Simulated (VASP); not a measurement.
# LaGe2Ru2: how cutoff and mesh change the relaxed cell

Aim: test the relaxed volume of LaGe2Ru2 against cutoff and mesh. The starting structure is a computed structure from the Materials Project. The first relaxation on each setting starts from this cell expanded by 3 % in volume.

Main program and level: VASP 6.6.1; Kohn-Sham DFT with plane waves and PAW; PBEsol.

## Step 1: The starting structure

Symmetry: I4/mmm, No. 139, tetragonal system. The conventional cell has a = 4.309 Å, b = 4.309 Å, c = 10.141 Å, α = 90.00°, β = 90.00°, γ = 90.00°. Nearest to La lie 8 Ru at 3.33 Å and 10 Ge at 3.35 to 3.68 Å. Nearest to Ru lie 4 Ge at 2.44 Å and 4 Ru at 3.05 Å and 4 La at 3.33 Å. Ge has 4 Ru at 2.44 Å and 1 Ge at 2.79 Å and 5 La at 3.35 to 3.68 Å nearest. Farther neighbours are not listed.

## Step 2: Reference relaxation

This run starts from the cell of an earlier relaxation, which isn't shown; the restart sets up the plane waves anew.

INCAR reads:

```
SYSTEM = LaGe2Ru2
PREC = Accurate
ENCUT = 450
EDIFF = 1E-06
NELM = 100
ISMEAR = 1
SIGMA = 0.15
LREAL = .FALSE.
ALGO = Normal
GGA = PS
NBANDS = 41
LASPH = .TRUE.
LORBIT = 11
LWAVE = .FALSE.
LCHARG = .FALSE.
KPAR = 8
IBRION = 2
NSW = 50
ISIF = 3
EDIFFG = -0.006
```

POSCAR reads:

```
LaGe2Ru2
1.0
    0.0000000000     -4.2706960468      0.0000000000
   -4.2706960468      0.0000000000      0.0000000000
    2.1353480234     -2.1353480234     -5.0199367770
La Ru Ge
1 2 2
Direct
    0.0000000000      0.0000000000      0.0000000000
    0.7500000000      0.7500000000      0.5000000000
    0.2500000000      0.2500000000      0.5000000000
    0.3654439729      0.6345560271      0.2691120543
    0.6345560271      0.3654439729      0.7308879457
```

KPOINTS reads:

```
Automatic mesh
0
Gamma
8 8 8
0 0 0
```

Potentials, in the order of the species: La, Ru_pv and Ge_d (PBE family, release 64).

Launch:

```console
$ mpirun -np 8 vasp_std
```

The log of the run:

```text
[banner, memory and clock lines left out]
running    8 mpi-ranks, on    1 nodes
 distrk:  each k-point on    1 cores,    8 groups
 distr:  one band on    1 cores,    1 groups

 POSCAR found type information on POSCAR LaRuGe
 POSCAR found :  3 types and       5 ions
|                                                                             |
|           W    W    AA    RRRRR   N    N  II  N    N   GGGG   !!!           |
|           W    W   A  A   R    R  NN   N  II  NN   N  G    G  !!!           |
|           W    W  A    A  R    R  N N  N  II  N N  N  G       !!!           |
|           W WW W  AAAAAA  RRRRR   N  N N  II  N  N N  G  GGG   !            |
|           WW  WW  A    A  R   R   N   NN  II  N   NN  G    G                |
|           W    W  A    A  R    R  N    N  II  N    N   GGGG   !!!           |
|                                                                             |
|     For optimal performance we recommend to set                             |
|       NCORE = 2 up to number-of-cores-per-socket                            |
|     NCORE specifies how many cores store one orbital (NPAR=cpu/NCORE).      |
|     This setting can greatly improve the performance of VASP for DFT.       |
|     The default, NCORE=1 might be grossly inefficient on modern             |
|     multi-core architectures or massively parallel machines. Do your        |
|     Unfortunately you need to use the default for GW and RPA                |
|     calculations (for HF NCORE is supported but not extensively tested      |
|     yet).                                                                   |
|                                                                             |

|                                                                             |
|               ----> ADVICE to this user running VASP <----                  |
|                                                                             |
|     You enforced a specific xc type in the INCAR file but a different       |
|     [... a line on the potential file left out ...]
|     I HOPE YOU KNOW WHAT YOU ARE DOING!                                     |
|                                                                             |

 LDA part: xc-table for (Slater+PW92), standard interpolation
 POSCAR, INCAR and KPOINTS ok, starting setup
 FFT: planning ... GRIDC
 FFT: planning ... GRID_SOFT
 FFT: planning ... GRID
 WAVECAR not read
 entering main loop
       N       E                     dE             d eps       ncg     rms          rms(c)
DAV:   1     0.770287374388E+03    0.77029E+03   -0.28422E+04  6099   0.334E+03
DAV:   2     0.101393488834E+03   -0.66889E+03   -0.63144E+03  4870   0.779E+02
DAV:   3    -0.224599673877E+02   -0.12385E+03   -0.11772E+03  5180   0.231E+02
DAV:   4    -0.393202426734E+02   -0.16860E+02   -0.15931E+02  7667   0.757E+01
DAV:   5    -0.405148863670E+02   -0.11946E+01   -0.11583E+01  7877   0.192E+01    0.183E+01
DAV:   6    -0.398221203870E+02    0.69277E+00   -0.18039E+01  6928   0.200E+01    0.561E+00
DAV:   7    -0.390370219858E+02    0.78510E+00   -0.54816E+00  6980   0.138E+01    0.484E+00
DAV:   8    -0.389714848564E+02    0.65537E-01   -0.78739E-01  7948   0.505E+00    0.947E-01
DAV:   9    -0.389591350549E+02    0.12350E-01   -0.11821E-01  7412   0.238E+00    0.374E-01
DAV:  10    -0.389581623288E+02    0.97273E-03   -0.98780E-03  7636   0.613E-01    0.132E-01
DAV:  11    -0.389582613285E+02   -0.99000E-04   -0.14642E-03  8082   0.226E-01    0.494E-02
DAV:  12    -0.389583040412E+02   -0.42713E-04   -0.19613E-04  7948   0.738E-02    0.243E-02
DAV:  13    -0.389583259156E+02   -0.21874E-04   -0.84769E-05  7946   0.407E-02    0.136E-02
DAV:  14    -0.389583334954E+02   -0.75798E-05   -0.31712E-05  7148   0.183E-02    0.723E-03
DAV:  15    -0.389583356538E+02   -0.21584E-05   -0.20753E-05  7561   0.150E-02    0.224E-03
DAV:  16    -0.389583354642E+02    0.18962E-06   -0.29272E-06  6140   0.750E-03
   1 F= -.38958335E+02 E0= -.38958962E+02  d E =-.389583E+02
 curvature:   0.00 expect dE= 0.000E+00 dE for cont linesearch  0.000E+00
 trial: gam= 0.00000 g(F)=  0.376E-05 g(S)=  0.425E-04 ort = 0.000E+00 (trialstep = 0.100E+01)
 search vector abs. value=  0.463E-04
 bond charge predicted
       N       E                     dE             d eps       ncg     rms          rms(c)
DAV:   1    -0.389596556696E+02   -0.13200E-02   -0.23605E-02  6467   0.145E+00    0.297E-01
DAV:   2    -0.389590514008E+02    0.60427E-03   -0.12993E-02  7140   0.710E-01    0.178E-01
DAV:   3    -0.389583745984E+02    0.67680E-03   -0.28789E-03  6946   0.348E-01    0.504E-02
DAV:   4    -0.389583274124E+02    0.47186E-04   -0.41116E-04  7212   0.151E-01    0.200E-02
DAV:   5    -0.389583224938E+02    0.49186E-05   -0.47584E-05  7443   0.593E-02    0.142E-02
DAV:   6    -0.389583234539E+02   -0.96014E-06   -0.71097E-06  5692   0.198E-02
   2 F= -.38958323E+02 E0= -.38958953E+02  d E =0.120103E-04
 trial-energy change:    0.000012  1 .order    0.000020   -0.000046    0.000087
 step:   0.4404(harm=  0.3467)  dis= 0.00013  next Energy=   -38.958346 (dE=-0.109E-04)
 bond charge predicted
       N       E                     dE             d eps       ncg     rms          rms(c)
DAV:   1    -0.389587649710E+02   -0.44248E-03   -0.74072E-03  6438   0.811E-01    0.166E-01
DAV:   2    -0.389585813609E+02    0.18361E-03   -0.40788E-03  7124   0.399E-01    0.992E-02
DAV:   3    -0.389583671540E+02    0.21421E-03   -0.90193E-04  7036   0.195E-01    0.284E-02
DAV:   4    -0.389583503993E+02    0.16755E-04   -0.12529E-04  7252   0.848E-02    0.109E-02
DAV:   5    -0.389583478159E+02    0.25834E-05   -0.14001E-05  6802   0.325E-02    0.772E-03
DAV:   6    -0.389583460024E+02    0.18135E-05   -0.17930E-06  4564   0.111E-02    0.133E-03
DAV:   7    -0.389583459802E+02    0.22230E-07   -0.26833E-07  3635   0.723E-03
   3 F= -.38958346E+02 E0= -.38958974E+02  d E =-.105161E-04
 curvature:  -0.17 expect dE=-0.198E-06 dE for cont linesearch -0.357E-07
 trial: gam= 0.00000 g(F)=  0.653E-08 g(S)=  0.116E-05 ort =-0.312E-05 (trialstep = 0.888E+00)
 search vector abs. value=  0.116E-05
 reached required accuracy - stopping structural energy minimisation
```

It took 35 s on 8 MPI ranks of Intel Xeon 6975P-C (Granite Rapids), shared host; peak memory 2.8 GiB.

Lines that name or quote the potential files are left out of all logs, and their timing lines are given in words.

OUTCAR, selected parts (step 2):

```text
ion  position               nearest neighbor table
   1  0.000  0.000  0.000-   2 3.30   2 3.30   3 3.30   3 3.30   2 3.30   3 3.30   2 3.30   3 3.30

  LATTYP: Found a body centered tetragonal cell.
 ALAT       =     4.2706960468
 C/A-ratio  =     2.3508752306

 Subroutine GETGRP returns: Found 16 space group operations
 (whereof 16 operations were pure point group operations)

The static configuration has the point symmetry D_4h.

 Found     59 irreducible k-points:

   k-points           NKPTS =     59   k-points in BZ     NKDIM =     59   number of bands    NBANDS=     41

   dimension x,y,z NGX =    30 NGY =   30 NGZ =   42
   dimension x,y,z NGXF=    60 NGYF=   60 NGZF=   84

   ENCUT  =  450.0 eV  33.07 Ry    5.75 a.u.   7.39  7.39 10.13*2*pi/ulx,y,z

   NELECT =      67.0000    total number of electrons

 k-points in reciprocal lattice and weights: Automatic mesh
   0.00000000  0.00000000  0.00000000       0.002
   0.12500000  0.00000000  0.00000000       0.016
   0.25000000  0.00000000  0.00000000       0.016
   0.37500000  0.00000000  0.00000000       0.016
   0.50000000  0.00000000  0.00000000       0.008
   0.12500000  0.12500000  0.00000000       0.008
   0.25000000  0.12500000  0.00000000       0.031
   0.37500000  0.12500000  0.00000000       0.031
   0.50000000  0.12500000  0.00000000       0.031
[...]
-0.12500000  0.12500000  0.37500000       0.008
   0.00000000  0.00000000  0.50000000       0.002

 average (electrostatic) potential at core
       1 -94.1227       2 -69.4718       3 -69.4718       4 -68.8829       5 -68.8829

 E-fermi :   9.4063

 k-point     1 :       0.0000    0.0000    0.0000
  band No.  band energies     occupation
    ...
     31       8.8610      2.00000
     32       8.8610      2.00000
     33       9.0192      2.00161
     34       9.1184      2.02059
     35       9.3234      1.79468
     36      10.5517     -0.00000
     37      11.3255     -0.00000
     38      11.3255     -0.00000
     39      12.0016     -0.00000
     40      12.1275     -0.00000
    ...

 k-point     2 :       0.1250    0.0000    0.0000
  band No.  band energies     occupation
    ...
     31       8.7353      2.00000
     32       8.8483      2.00000
     33       9.0288      2.00215
     34       9.1289      2.02525
     35       9.3810      1.28058
     36      10.6754     -0.00000
     37      11.2073     -0.00000
     38      11.3488     -0.00000
     39      12.0256     -0.00000
     40      12.1249     -0.00000
    ...

 k-point     3 :       0.2500    0.0000    0.0000
  band No.  band energies     occupation
    ...
     30       8.3305      2.00000
     31       8.4128      2.00000
     32       8.6486      2.00000
     33       8.6589      2.00000
     34       9.0605      2.00530
     35       9.9685     -0.00000
     36      10.6419     -0.00000
     37      11.3516     -0.00000
     38      11.4829     -0.00000
     39      12.1018     -0.00000
    ...

  Total        0.0069003      0.0069003     -0.0049770      0.0000000     -0.0000000     -0.0000000
  in kB        0.1208077      0.1208077     -0.0871357      0.0000000     -0.0000000     -0.0000000
  external PRESSURE =       0.0514932 kB  Pullay stress =       0.0000000 kB

  energy-cutoff  :      450.00
  volume of cell :       91.51
      direct lattice vectors                 reciprocal lattice vectors
     0.000000000 -4.269999612  0.000000000     0.000000000 -0.234192059  0.099619023
    -4.269999612  0.000000000  0.000000000    -0.234192059 -0.000000000 -0.099619023
     2.134999806 -2.134999806 -5.019121711     0.000000000 -0.000000000 -0.199238046

 POSITION                                       TOTAL-FORCE (eV/Angst)
 -----------------------------------------------------------------------------------
      0.00000     -0.00000      0.00000        -0.000000      0.000000      0.000000
     -2.13500     -4.27000     -2.50956        -0.000000      0.000000     -0.000000
      0.00000     -2.13500     -2.50956        -0.000000     -0.000000      0.000000
     -2.13500     -2.13500     -1.35084         0.000000     -0.000000     -0.000260
     -0.00000     -4.27000     -3.66828         0.000000      0.000000      0.000260
 -----------------------------------------------------------------------------------
    total drift:                                0.000000     -0.000000     -0.000000

  FREE ENERGIE OF THE ION-ELECTRON SYSTEM (eV)
  ---------------------------------------------------
  free  energy   TOTEN  =       -38.9583459802 eV

  energy  without entropy=      -38.9602296454  energy(sigma->0) =      -38.95897387

 reached required accuracy - stopping structural energy minimisation

 total charge
# of ion       s       p       d       f       tot
--------------------------------------------------
    1        2.042   5.630   0.715   0.147   8.533
    2        0.330   6.243   6.182   0.000  12.754
    3        0.330   6.243   6.182   0.000  12.754
    4        1.122   1.330  10.108   0.000  12.560
    5        1.122   1.330  10.108   0.000  12.560
--------------------------------------------------
tot          4.945  20.776  33.293   0.147  59.161

[... 3 further parts left out ...]
```

CONTCAR:

```
LaGe2Ru2
   1.00000000000000
     0.0000000000000000   -4.2699996119395225    0.0000000000000000
    -4.2699996119395225    0.0000000000000000    0.0000000000000000
     2.1349998059697612   -2.1349998059697612   -5.0191217109005981
  La              Ru              Ge
     1     2     2
Direct
     0.0000000000000000    0.0000000000000000    0.0000000000000000
     0.7500000000000000    0.7500000000000000    0.5000000000000000
     0.2500000000000000    0.2500000000000000    0.5000000000000000
     0.3654307623451140    0.6345692376548859    0.2691384754097809
     0.6345692376548859    0.3654307623451140    0.7308615245902191
```

This run has no spin polarisation. Its electron count is odd, so without a moment it is a metal by construction. The PAW data sets were made with PBE, which is usual practice but a small mismatch for other functionals. The run keeps the 16 symmetry operations of its start, so it cannot find a distortion of lower symmetry.

The reference relaxation ends at 18.303 Å³ an atom.

## Step 3: Relaxation with a cutoff of 310 eV

Against step 2 the input has ENCUT = 310. This run starts from the cell of an earlier relaxation, which isn't shown; the restart sets up the plane waves anew.

Edit INCAR of step 2 so:

```diff
@@ -2,3 +2,3 @@
 PREC = Accurate
-ENCUT = 450
+ENCUT = 310
 EDIFF = 1E-06
```

POSCAR reads:

```
LaGe2Ru2
1.0
    0.0000000000     -4.2668262888      0.0000000000
   -4.2668262888      0.0000000000      0.0000000000
    2.1334131444     -2.1334131444     -5.0142542467
La Ru Ge
1 2 2
Direct
    0.0000000000      0.0000000000      0.0000000000
    0.7500000000      0.7500000000      0.5000000000
    0.2500000000      0.2500000000      0.5000000000
    0.3655788638      0.6344211362      0.2688422723
    0.6344211362      0.3655788638      0.7311577277
```

KPOINTS is that of step 2.

Launch:

```console
$ mpirun -np 8 vasp_std
```

The log of the run:

```text
[banner, memory and clock lines left out]
running    8 mpi-ranks, on    1 nodes
[...]
[... a notice as in an earlier step ...]

 [... a notice as in an earlier step ...]

 LDA part: xc-table for (Slater+PW92), standard interpolation
 POSCAR, INCAR and KPOINTS ok, starting setup
[...]
entering main loop
       N       E                     dE             d eps       ncg     rms          rms(c)
DAV:   1     0.646938583422E+03    0.64694E+03   -0.23389E+04  6208   0.263E+03
DAV:   2     0.735898110401E+02   -0.57335E+03   -0.54240E+03  4886   0.649E+02
DAV:   3    -0.293188965216E+02   -0.10291E+03   -0.97535E+02  5668   0.196E+02
DAV:   4    -0.398633146405E+02   -0.10544E+02   -0.99423E+01  7487   0.610E+01
[...]
DAV:  13    -0.389747876206E+02   -0.46246E-05   -0.24038E-05  8016   0.292E-02    0.846E-03
DAV:  14    -0.389747886517E+02   -0.10311E-05   -0.39119E-06  6268   0.811E-03    0.295E-03
DAV:  15    -0.389747887039E+02   -0.52272E-07   -0.99902E-07  4969   0.641E-03
   1 F= -.38974789E+02 E0= -.38975425E+02  d E =-.389748E+02
[... from here on, the cycles between the ionic steps are left out ...]
   2 F= -.38974723E+02 E0= -.38975369E+02  d E =0.658515E-04
   3 F= -.38974831E+02 E0= -.38975471E+02  d E =-.423764E-04
   4 F= -.38974831E+02 E0= -.38975471E+02  d E =-.421536E-04
   5 F= -.38974803E+02 E0= -.38975446E+02  d E =-.146854E-04
   6 F= -.38974831E+02 E0= -.38975471E+02  d E =-.422240E-04
   7 F= -.38974842E+02 E0= -.38975486E+02  d E =-.111914E-04
 trial-energy change:   -0.000011  1 .order   -0.000011   -0.000020   -0.000002
 step:   0.9838(harm=  0.9838)  dis= 0.00069  next Energy=   -38.974842 (dE=-0.111E-04)
 reached required accuracy - stopping structural energy minimisation
```

Run time: 53 s. Hardware: 8 MPI ranks; peak memory 2.1 GiB; 5.5 min of CPU time.

From OUTCAR (step 3):

```text
  Total        0.0275872      0.0275872      0.0223734      0.0000000      0.0000000      0.0000000
  in kB        0.4847561      0.4847561      0.3931404      0.0000000      0.0000000      0.0000000
  external PRESSURE =       0.4542176 kB  Pullay stress =       0.0000000 kB

 POSITION                                       TOTAL-FORCE (eV/Angst)
 -----------------------------------------------------------------------------------
     -0.00000     -0.00000      0.00000        -0.000000      0.000000      0.000000
     -2.13275     -4.26550     -2.50568         0.000000     -0.000000      0.000000
      0.00000     -2.13275     -2.50568        -0.000000      0.000000      0.000000
     -2.13275     -2.13275     -1.34657        -0.000000      0.000000      0.004565
      0.00000     -4.26550     -3.66479        -0.000000      0.000000     -0.004565
 -----------------------------------------------------------------------------------
    total drift:                                0.000000     -0.000000     -0.000000

  FREE ENERGIE OF THE ION-ELECTRON SYSTEM (eV)
  ---------------------------------------------------
  free  energy   TOTEN  =       -38.9748421193 eV

  energy  without entropy=      -38.9767748546  energy(sigma->0) =      -38.97548636

[... 2 parts as in an earlier step ...]

[... 2 further parts left out ...]
[key lines of the parts left out:]
E-fermi :   9.4539
```

With a cutoff of 310 eV the cell ends at 18.236 Å³ an atom, -0.36 % from the reference.

(Part 1 of 2 ends here.)

[Lines on the potential files, build, host, timing and source positions are cut from VASP's logs without a mark.]

[Logs are printed without paths, hosts, clocks, repeated set-up lines and the standing remarks that a program may print on its own settings, such as how far it seeks lower states.]

[Hosts, paths, dates, database ids (printed as entryN), source tags and the programs' standing remarks are cut or masked in the printed files.]
